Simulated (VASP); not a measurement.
# A point defect in a supercell of NaF (Fm-3m)

How easily does a point defect form in NaF (Fm-3m)? The host is relaxed first, then a supercell is run with and without the defect. The start is a computed cell from the Materials Project.

Method: PBEsol; plane waves and PAW (Na, F), in VASP 6.6.1.

### 1. Starting point

It takes space group Fm-3m (No. 225, cubic). Conventional cell: a = 4.572 Å, b = 4.572 Å, c = 4.572 Å, α = 90.00°, β = 90.00°, γ = 90.00°. Nearest to Na lie 6 F at 2.29 Å. Nearest to F lie 6 Na at 2.29 Å. Farther neighbours and most contacts between anions are not listed.

As a file:

```cif
data_structure
_symmetry_space_group_name_H-M 'P 1'
_symmetry_Int_Tables_number 1
_cell_length_a 3.2327
_cell_length_b 3.2327
_cell_length_c 3.2327
_cell_angle_alpha 60.000
_cell_angle_beta 60.000
_cell_angle_gamma 60.000
_cell_volume 23.89
loop_
_atom_site_label
_atom_site_type_symbol
_atom_site_fract_x
_atom_site_fract_y
_atom_site_fract_z
_atom_site_occupancy
Na1 Na 0.00000 0.00000 0.00000 1
F2 F 0.50000 0.50000 0.50000 1
```

### 2. Relaxing the host crystal

The later steps need the crystal at this functional's own lattice; a raised cutoff keeps the stress reliable while the cell changes.

Contents of INCAR:

```
SYSTEM = NaF
PREC = Accurate
ENCUT = 520
EDIFF = 1E-06
NELM = 120
ISMEAR = 0
SIGMA = 0.05
LREAL = .FALSE.
ALGO = Normal
GGA = PS
NBANDS = 10
LORBIT = 11
LWAVE = .FALSE.
LCHARG = .FALSE.
KPAR = 4
IBRION = 2
NSW = 40
ISIF = 3
EDIFFG = -0.02
POTIM = 0.4
```

Contents of POSCAR:

```
NaF
1.0
    0.0000000000      2.2858943000      2.2858943000
    2.2858943000      0.0000000000      2.2858943000
    2.2858943000      2.2858943000      0.0000000000
Na F
1 1
Direct
    0.0000000000      0.0000000000      0.0000000000
    0.5000000000      0.5000000000      0.5000000000
```

Contents of KPOINTS:

```
Automatic mesh
0
Gamma
7 7 7
0 0 0
```

The projector-augmented-wave data sets are Na and F (PBE family, release 64).

Started as:

```sh
mpirun -np 4 vasp_std
```

The log of the run:

```text
[banner, memory and clock lines left out]
running    4 mpi-ranks, on    1 nodes
 distrk:  each k-point on    1 cores,    4 groups
 distr:  one band on    1 cores,    1 groups

 POSCAR found type information on POSCAR NaF
 POSCAR found :  2 types and       2 ions
|                                                                             |
|               ----> ADVICE to this user running VASP <----                  |
|                                                                             |
|     You enforced a specific xc type in the INCAR file but a different       |
|     [... a line on the potential file left out ...]
|     I HOPE YOU KNOW WHAT YOU ARE DOING!                                     |
|                                                                             |

 LDA part: xc-table for (Slater+PW92), standard interpolation
 POSCAR, INCAR and KPOINTS ok, starting setup
 FFT: planning ... GRIDC
 FFT: planning ... GRID_SOFT
 FFT: planning ... GRID
 WAVECAR not read
 entering main loop
       N       E                     dE             d eps       ncg     rms          rms(c)
DAV:   1     0.325077164106E+02    0.32508E+02   -0.42840E+03   400   0.690E+02
DAV:   2    -0.870200746941E+01   -0.41210E+02   -0.40608E+02   460   0.156E+02
DAV:   3    -0.965291474350E+01   -0.95091E+00   -0.95048E+00   492   0.259E+01
DAV:   4    -0.965841996722E+01   -0.55052E-02   -0.55051E-02   458   0.199E+00
DAV:   5    -0.965849297513E+01   -0.73008E-04   -0.73008E-04   468   0.204E-01    0.489E+00
DAV:   6    -0.891749219261E+01    0.74100E+00   -0.40019E+00   420   0.129E+01    0.178E+00
DAV:   7    -0.890111658619E+01    0.16376E-01   -0.22663E-02   418   0.157E+00    0.103E+00
DAV:   8    -0.889717821748E+01    0.39384E-02   -0.23015E-02   404   0.180E+00    0.138E-01
DAV:   9    -0.889748519298E+01   -0.30698E-03   -0.26510E-03   476   0.380E-01    0.102E-01
DAV:  10    -0.889737863710E+01    0.10656E-03   -0.10119E-03   440   0.226E-01    0.507E-03
DAV:  11    -0.889737927989E+01   -0.64279E-06   -0.12491E-05   444   0.297E-02    0.118E-03
DAV:  12    -0.889737929027E+01   -0.10382E-07   -0.19610E-07   432   0.427E-03
   1 F= -.88973793E+01 E0= -.88973793E+01  d E =-.889738E+01
 curvature:   0.00 expect dE= 0.000E+00 dE for cont linesearch  0.000E+00
 trial: gam= 0.00000 g(F)=  0.207E-65 g(S)=  0.866E-03 ort = 0.000E+00 (trialstep = 0.100E+01)
 search vector abs. value=  0.866E-03
 bond charge predicted
       N       E                     dE             d eps       ncg     rms          rms(c)
DAV:   1    -0.890285575682E+01   -0.54765E-02   -0.88378E-02   426   0.263E+00    0.567E-01
DAV:   2    -0.889813993237E+01    0.47158E-02   -0.32464E-02   420   0.122E+00    0.579E-02
DAV:   3    -0.889806410338E+01    0.75829E-04   -0.33633E-04   414   0.176E-01    0.364E-02
DAV:   4    -0.889803229923E+01    0.31804E-04   -0.34267E-05   436   0.583E-02    0.715E-03
DAV:   5    -0.889803192579E+01    0.37344E-06   -0.26653E-06   384   0.114E-02
   2 F= -.88980319E+01 E0= -.88980319E+01  d E =-.652636E-03
 trial-energy change:   -0.000653  1 .order   -0.000666   -0.000866   -0.000466
 step:   2.1681(harm=  2.1681)  dis= 0.00000  next Energy=    -8.898318 (dE=-0.938E-03)
 bond charge predicted
       N       E                     dE             d eps       ncg     rms          rms(c)
DAV:   1    -0.890490195516E+01   -0.68697E-02   -0.12122E-01   424   0.309E+00    0.664E-01
DAV:   2    -0.889844058609E+01    0.64614E-02   -0.44280E-02   420   0.143E+00    0.679E-02
DAV:   3    -0.889833815506E+01    0.10243E-03   -0.45206E-04   410   0.206E-01    0.427E-02
DAV:   4    -0.889829477855E+01    0.43377E-04   -0.47180E-05   432   0.685E-02    0.835E-03
DAV:   5    -0.889829428160E+01    0.49695E-06   -0.36849E-06   402   0.134E-02
   3 F= -.88982943E+01 E0= -.88982943E+01  d E =-.914991E-03
 curvature:  -1.08 expect dE=-0.161E-08 dE for cont linesearch -0.161E-08
 trial: gam=-0.00131 g(F)=  0.674E-60 g(S)=  0.148E-08 ort = 0.113E-05 (trialstep = 0.123E+01)
 search vector abs. value=  0.100E-09
 reached required accuracy - stopping structural energy minimisation
```

It took 2 s on 4 MPI ranks of Intel Xeon 6975P-C (Granite Rapids), shared host; peak memory 0.48 GiB.

Lines that name or quote the potential files are left out of all logs, and their timing lines are given in words.

OUTCAR, selected parts (step 2):

```text
ion  position               nearest neighbor table
   1  0.000  0.000  0.000-   2 2.29   2 2.29   2 2.29   2 2.29   2 2.29   2 2.29
   2  0.500  0.500  0.500-   1 2.29   1 2.29   1 2.29   1 2.29   1 2.29   1 2.29

  LATTYP: Found a face centered cubic cell.
 ALAT       =     4.5717886000

 Subroutine GETGRP returns: Found 48 space group operations
 (whereof 48 operations were pure point group operations)

The static configuration has the point symmetry O_h .

 Found     20 irreducible k-points:

   k-points           NKPTS =     20   k-points in BZ     NKDIM =     20   number of bands    NBANDS=     10

   dimension x,y,z NGX =    24 NGY =   24 NGZ =   24
   dimension x,y,z NGXF=    48 NGYF=   48 NGZF=   48

   ENCUT  =  520.0 eV  38.22 Ry    6.18 a.u.   6.01  6.01  6.01*2*pi/ulx,y,z

   NELECT =       8.0000    total number of electrons

 k-points in reciprocal lattice and weights: Automatic mesh
   0.00000000  0.00000000  0.00000000       0.003
   0.14285714  0.00000000  0.00000000       0.023
   0.28571429  0.00000000  0.00000000       0.023
   0.42857143  0.00000000  0.00000000       0.023
   0.14285714  0.14285714  0.00000000       0.017
   0.28571429  0.14285714  0.00000000       0.070
   0.42857143  0.14285714  0.00000000       0.070
  -0.42857143  0.14285714  0.00000000       0.070
  -0.28571429  0.14285714  0.00000000       0.070
[...]
-0.42857143  0.42857143  0.14285714       0.070
  -0.28571429  0.42857143  0.14285714       0.070

 average (electrostatic) potential at core
       1 -39.6824       2 -76.6948

 E-fermi :  -1.2844

 k-point     1 :       0.0000    0.0000    0.0000
  band No.  band energies     occupation
      1     -20.6798      2.00000
      2      -1.5340      2.00000
      3      -1.5339      2.00000
      4      -1.5339      2.00000
      5       4.9175      0.00000
      6      17.6563      0.00000
      7      17.6563      0.00000
      8      17.6563      0.00000
      9      20.4798      0.00000
    ...

 k-point     2 :       0.1429    0.0000    0.0000
  band No.  band energies     occupation
      1     -20.6305      2.00000
      2      -1.9439      2.00000
      3      -1.5881      2.00000
      4      -1.5880      2.00000
      5       5.6503      0.00000
      6      15.4885      0.00000
      7      17.9375      0.00000
      8      17.9375      0.00000
      9      21.4528      0.00000
    ...

 k-point     3 :       0.2857    0.0000    0.0000
  band No.  band energies     occupation
      1     -20.5174      2.00000
      2      -2.6988      2.00000
      3      -1.7073      2.00000
      4      -1.7073      2.00000
      5       7.3033      0.00000
      6      13.2197      0.00000
      7      18.3128      0.00000
      8      18.3128      0.00000
      9      21.1287      0.00000
    ...

  Total       -0.0001600     -0.0001600     -0.0001600      0.0000000      0.0000000      0.0000000
  in kB       -0.0108984     -0.0108984     -0.0108984      0.0000000      0.0000000      0.0000000
  external PRESSURE =      -0.0108984 kB  Pullay stress =       0.0000000 kB

  energy-cutoff  :      520.00
  volume of cell :       23.52
      direct lattice vectors                 reciprocal lattice vectors
    -0.000000000  2.274199040  2.274199040    -0.219857625  0.219857625  0.219857625
     2.274199040  0.000000000  2.274199040     0.219857625 -0.219857625  0.219857625
     2.274199040  2.274199040  0.000000000     0.219857625  0.219857625 -0.219857625

 POSITION                                       TOTAL-FORCE (eV/Angst)
 -----------------------------------------------------------------------------------
      0.00000      0.00000      0.00000        -0.000000      0.000000      0.000000
      2.27420      2.27420      2.27420         0.000000     -0.000000     -0.000000
 -----------------------------------------------------------------------------------
    total drift:                               -0.000000     -0.000000      0.000000

  FREE ENERGIE OF THE ION-ELECTRON SYSTEM (eV)
  ---------------------------------------------------
  free  energy   TOTEN  =        -8.8982942816 eV

  energy  without entropy=       -8.8982942816  energy(sigma->0) =       -8.89829428

 reached required accuracy - stopping structural energy minimisation

 total charge
# of ion       s       p       d       tot
------------------------------------------
    1        0.055   0.052   0.000   0.107
    2        1.725   4.380   0.000   6.105
--------------------------------------------------
tot          1.780   4.431   0.000   6.211

[... 3 further parts left out ...]
```

The gap is read on the k-mesh alone, so it is an upper bound where the band edges lie off the mesh. The PAW data sets were made with PBE, which is usual practice but a small mismatch for other functionals. The data set Na keeps the semicore shell frozen, which is cheaper and a little less accurate. The run keeps the 48 symmetry operations of its start, so it cannot find a distortion of lower symmetry.

Step by step:

```
step  energy less that of the first step (eV)  largest force (eV/Å)  pressure (GPa)  volume (Å³)
   1                                   0.0000                0.0000           -0.82        23.89
   2                                  -0.0007                0.0000           -0.45        23.72
   3                                  -0.0009                0.0000            0.00        23.52
```

| conventional cell, symmetrised | before | after | change |
| --- | --- | --- | --- |
| a (Å) | 4.572 | 4.548 | -0.5 % |
| b (Å) | 4.572 | 4.548 | -0.5 % |
| c (Å) | 4.572 | 4.548 | -0.5 % |
| volume (Å³/atom) | 11.94 | 11.76 | -1.5 % |

The relaxed structure:

```cif
data_structure
_symmetry_space_group_name_H-M 'P 1'
_symmetry_Int_Tables_number 1
_cell_length_a 3.2162
_cell_length_b 3.2162
_cell_length_c 3.2162
_cell_angle_alpha 60.000
_cell_angle_beta 60.000
_cell_angle_gamma 60.000
_cell_volume 23.52
loop_
_atom_site_label
_atom_site_type_symbol
_atom_site_fract_x
_atom_site_fract_y
_atom_site_fract_z
_atom_site_occupancy
Na1 Na 0.00000 0.00000 0.00000 1
F2 F 0.50000 0.50000 0.50000 1
```

This step gave:

```yaml
electronic_cycles: 22
electrons: 8
free_energy_toten: -8.898 eV
fermi_energy: -1.284 eV
labelled_metallic_from_the_levels_on_this_mesh: no
gap_on_the_k_mesh: 6.451 eV
least_direct_gap_on_the_k_mesh: 6.451 eV
```

The run ended after 3 ionic steps, 0.001 eV below its first step, once forces and stress met EDIFFG = -0.02.

(Part 1 of 4 ends here.)

[Lines on the potential files, build, host, timing and source positions are cut from VASP's logs without a mark.]

[Logs are printed without paths, hosts, clocks, repeated set-up lines and the standing remarks that a program may print on its own settings, such as how far it seeks lower states.]

[Hosts, paths, dates, database ids (printed as entryN), source tags and the programs' standing remarks are cut or masked in the printed files.]

[In band tables of VASP the shares of atoms and orbitals are scaled to a sum of 1 inside the atoms' spheres.]

[Runs that stopped without an error message from VASP are left out.]
